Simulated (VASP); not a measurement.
**Shielding tensors and field gradients of BiF3**

What are the shielding tensors of BiF3? The cell has space group Fm-3m. The start is a cell from a database of measured crystal structures.

Main program and level: VASP 6.6.1; LDA; plane waves and PAW (Bi_d, F), in the first sound run; inputs show where later runs differ.

### Step 1. Starting point

The structure is cubic, space group Fm-3m (No. 225). Conventional cell: a = 5.783 Å, b = 5.783 Å, c = 5.783 Å, α = 90.00°, β = 90.00°, γ = 90.00°. Nearest to Bi lie 8 F at 2.50 Å. Nearest to F lie 4 F at 2.50 Å and 4 Bi at 2.50 Å. Nearest to F lie 8 F at 2.50 Å. Farther neighbours and most contacts between anions are not listed.

### Step 2. Ground state

A ground-state run shows first whether the cell has a gap, which the next steps need; its size sets how fine their mesh has to be.

INCAR

```
SYSTEM = BiF3
PREC = Accurate
ENCUT = 520
EDIFF = 1E-07
NELM = 100
ISMEAR = 0
SIGMA = 0.01
LREAL = .FALSE.
ALGO = Normal
GGA = CA
NBANDS = 24
LORBIT = 11
LWAVE = .FALSE.
LCHARG = .FALSE.
KPAR = 2
```

POSCAR

```
BiF3
1.0
    0.0000000000      2.8916000000      2.8916000000
    2.8916000000      0.0000000000      2.8916000000
    2.8916000000      2.8916000000      0.0000000000
Bi F
1 3
Direct
    0.0000000000      0.0000000000      0.0000000000
    0.7500000000      0.7500000000      0.7500000000
    0.2500000000      0.2500000000      0.2500000000
    0.5000000000      0.5000000000      0.5000000000
```

KPOINTS

```
Automatic mesh
0
Gamma
6 6 6
0 0 0
```

The projector-augmented-wave data sets are Bi_d and F (PBE family, release 64).

On the command line:

```console
mpirun -np 2 vasp_std
```

Output:

```text
[banner, memory and clock lines left out]
running    2 mpi-ranks, on    1 nodes
 distrk:  each k-point on    1 cores,    2 groups
 distr:  one band on    1 cores,    1 groups

 POSCAR found type information on POSCAR BiF
 POSCAR found :  2 types and       4 ions
|                                                                             |
|               ----> ADVICE to this user running VASP <----                  |
|                                                                             |
|     You enforced a specific xc type in the INCAR file but a different       |
|     [... a line on the potential file left out ...]
|     I HOPE YOU KNOW WHAT YOU ARE DOING!                                     |
|                                                                             |

 LDA part: xc-table for (Slater(with rela. corr.)+CA(PZ))
 , standard interpolation
 POSCAR, INCAR and KPOINTS ok, starting setup
 FFT: planning ... GRIDC
 FFT: planning ... GRID_SOFT
 FFT: planning ... GRID
 WAVECAR not read
 entering main loop
       N       E                     dE             d eps       ncg     rms          rms(c)
DAV:   1     0.399367923618E+03    0.39937E+03   -0.19884E+04   768   0.184E+03
DAV:   2     0.115579330141E+02   -0.38781E+03   -0.36952E+03   864   0.522E+02
DAV:   3    -0.227309982618E+02   -0.34289E+02   -0.34121E+02   840   0.155E+02
DAV:   4    -0.236319118237E+02   -0.90091E+00   -0.90028E+00   936   0.264E+01
DAV:   5    -0.236599727856E+02   -0.28061E-01   -0.28060E-01   992   0.458E+00    0.871E+00
DAV:   6    -0.209073281859E+02    0.27526E+01   -0.77868E+00  1040   0.284E+01    0.323E+00
DAV:   7    -0.207886234598E+02    0.11870E+00   -0.63403E-01   912   0.650E+00    0.182E+00
DAV:   8    -0.207164576639E+02    0.72166E-01   -0.16150E-01   968   0.536E+00    0.342E-01
DAV:   9    -0.207160441795E+02    0.41348E-03   -0.21860E-02  1000   0.113E+00    0.130E-01
DAV:  10    -0.207158949027E+02    0.14928E-03   -0.12261E-03   904   0.447E-01    0.714E-02
DAV:  11    -0.207159003963E+02   -0.54937E-05   -0.38436E-04   968   0.359E-01    0.279E-02
DAV:  12    -0.207158894806E+02    0.10916E-04   -0.15145E-04   880   0.193E-01    0.123E-02
DAV:  13    -0.207158866989E+02    0.27816E-05   -0.21645E-05   984   0.401E-02    0.251E-03
DAV:  14    -0.207158866877E+02    0.11225E-07   -0.15998E-06  1016   0.155E-02    0.875E-04
DAV:  15    -0.207158866886E+02   -0.91586E-09   -0.90051E-08   600   0.289E-03
   1 F= -.20715887E+02 E0= -.20715887E+02  d E =-.237313E-60
```

Elapsed: 5 s, on 2 MPI ranks of Intel Xeon 6975P-C (Granite Rapids), shared host; peak memory 0.28 GiB.

Lines that name or quote the potential files are left out of all logs, and their timing lines are given in words.

From OUTCAR (step 2):

```text
ion  position               nearest neighbor table
   1  0.000  0.000  0.000-   2 2.50   2 2.50   2 2.50   3 2.50   3 2.50   3 2.50   3 2.50   2 2.50
                             4 2.89   4 2.89   4 2.89   4 2.89   4 2.89   4 2.89
   2  0.750  0.750  0.750-   1 2.50   1 2.50   1 2.50   1 2.50
   3  0.250  0.250  0.250-   1 2.50   1 2.50   1 2.50   1 2.50
   4  0.500  0.500  0.500-   1 2.89   1 2.89   1 2.89   1 2.89   1 2.89   1 2.89

  LATTYP: Found a face centered cubic cell.
 ALAT       =     5.7832000000

 Subroutine GETGRP returns: Found 48 space group operations
 (whereof 48 operations were pure point group operations)

The static configuration has the point symmetry O_h .

 Found     16 irreducible k-points:

   k-points           NKPTS =     16   k-points in BZ     NKDIM =     16   number of bands    NBANDS=     24

   dimension x,y,z NGX =    30 NGY =   30 NGZ =   30
   dimension x,y,z NGXF=    60 NGYF=   60 NGZF=   60

   ENCUT  =  520.0 eV  38.22 Ry    6.18 a.u.   7.60  7.60  7.60*2*pi/ulx,y,z

   NELECT =      36.0000    total number of electrons

 k-points in reciprocal lattice and weights: Automatic mesh
   0.00000000  0.00000000  0.00000000       0.005
   0.16666667  0.00000000  0.00000000       0.037
   0.33333333  0.00000000  0.00000000       0.037
   0.50000000  0.00000000  0.00000000       0.019
   0.16666667  0.16666667  0.00000000       0.028
   0.33333333  0.16666667  0.00000000       0.111
   0.50000000  0.16666667  0.00000000       0.111
  -0.33333333  0.16666667  0.00000000       0.111
  -0.16666667  0.16666667  0.00000000       0.056
[...]
-0.33333333  0.33333333  0.16666667       0.111
  -0.33333333  0.50000000  0.16666667       0.056

 average (electrostatic) potential at core
       1-105.6879       2 -73.3166       3 -73.3166       4 -71.4049

 E-fermi :   3.9555

 k-point     1 :       0.0000    0.0000    0.0000
  band No.  band energies     occupation
    ...
     14       1.0194      2.00000
     15       1.0194      2.00000
     16       2.7270      2.00000
     17       2.7270      2.00000
     18       2.7270      2.00000
     19       9.6315      0.00000
     20       9.6315      0.00000
     21       9.6315      0.00000
     22      17.3482      0.00000
     23      17.3482      0.00000
    ...

 k-point     2 :       0.1667    0.0000    0.0000
  band No.  band energies     occupation
    ...
     14       0.9106      2.00000
     15       1.5030      2.00000
     16       2.9644      2.00000
     17       2.9644      2.00000
     18       3.3769      2.00000
     19       9.0695      0.00000
     20       9.5522      0.00000
     21       9.5522      0.00000
     22      17.8378      0.00000
     23      17.8378      0.00000
    ...

 k-point     3 :       0.3333    0.0000    0.0000
  band No.  band energies     occupation
    ...
     14       0.6640      2.00000
     15       2.4192      2.00000
     16       3.3741      2.00000
     17       3.3741      2.00000
     18       3.6172      2.00000
     19       8.5022      0.00000
     20       9.4478      0.00000
     21       9.4478      0.00000
     22      18.8336      0.00000
     23      18.8336      0.00000
    ...

  Total       -3.3593690     -3.3593690     -3.3593690      0.0000000     -0.0000000     -0.0000000
  in kB     -111.3072992   -111.3072992   -111.3072992      0.0000000     -0.0000000     -0.0000000
  external PRESSURE =    -111.3072992 kB  Pullay stress =       0.0000000 kB

  energy-cutoff  :      520.00
  volume of cell :       48.36
      direct lattice vectors                 reciprocal lattice vectors
     0.000000000  2.891600000  2.891600000    -0.172914649  0.172914649  0.172914649
     2.891600000  0.000000000  2.891600000     0.172914649 -0.172914649  0.172914649
     2.891600000  2.891600000  0.000000000     0.172914649  0.172914649 -0.172914649

 POSITION                                       TOTAL-FORCE (eV/Angst)
 -----------------------------------------------------------------------------------
      0.00000      0.00000      0.00000         0.000000     -0.000000     -0.000000
      4.33740      4.33740      4.33740        -0.000000      0.000000      0.000000
      1.44580      1.44580      1.44580         0.000000     -0.000000     -0.000000
      2.89160      2.89160      2.89160         0.000000     -0.000000     -0.000000
 -----------------------------------------------------------------------------------
    total drift:                                0.000000     -0.000000      0.000000

  FREE ENERGIE OF THE ION-ELECTRON SYSTEM (eV)
  ---------------------------------------------------
  free  energy   TOTEN  =       -20.7158866886 eV

  energy  without entropy=      -20.7158866886  energy(sigma->0) =      -20.71588669

 total charge
# of ion       s       p       d       tot
------------------------------------------
    1        1.701   0.544   9.989  12.234
    2        1.738   4.300   0.000   6.038
    3        1.738   4.300   0.000   6.038
    4        1.732   4.294   0.000   6.026
--------------------------------------------------
tot          6.908  13.438   9.989  30.335

[... 3 further parts left out ...]
```

The gap is read on the k-mesh alone, so it is an upper bound where the band edges lie off the mesh. The PAW data sets were made with PBE, though LDA sets exist; this is a small mismatch.

Numbers from this step:

| Item | Value |
| --- | --- |
| free energy (TOTEN) | -20.72 eV |
| Fermi energy | 3.955 eV |
| pressure | -11.13 GPa |
| gap on the k-mesh | 3.938 eV |
| least direct gap on the k-mesh | 4.151 eV |

The cell has a gap of 3.94 eV on this mesh and a pressure of -11.1 GPa, which holds the misfit of the given cell and coordinates with this functional, and any error of cutoff, mesh and data sets. Spin-orbit coupling is left out, which can shift or reorder these edges.

[end of part 1 of 3]

[Lines on the potential files, build, host, timing and source positions are cut from VASP's logs without a mark.]

[Logs are printed without paths, hosts, clocks, repeated set-up lines and the standing remarks that a program may print on its own settings, such as how far it seeks lower states.]

[Hosts, paths, dates, database ids (printed as entryN), source tags and the programs' standing remarks are cut or masked in the printed files.]
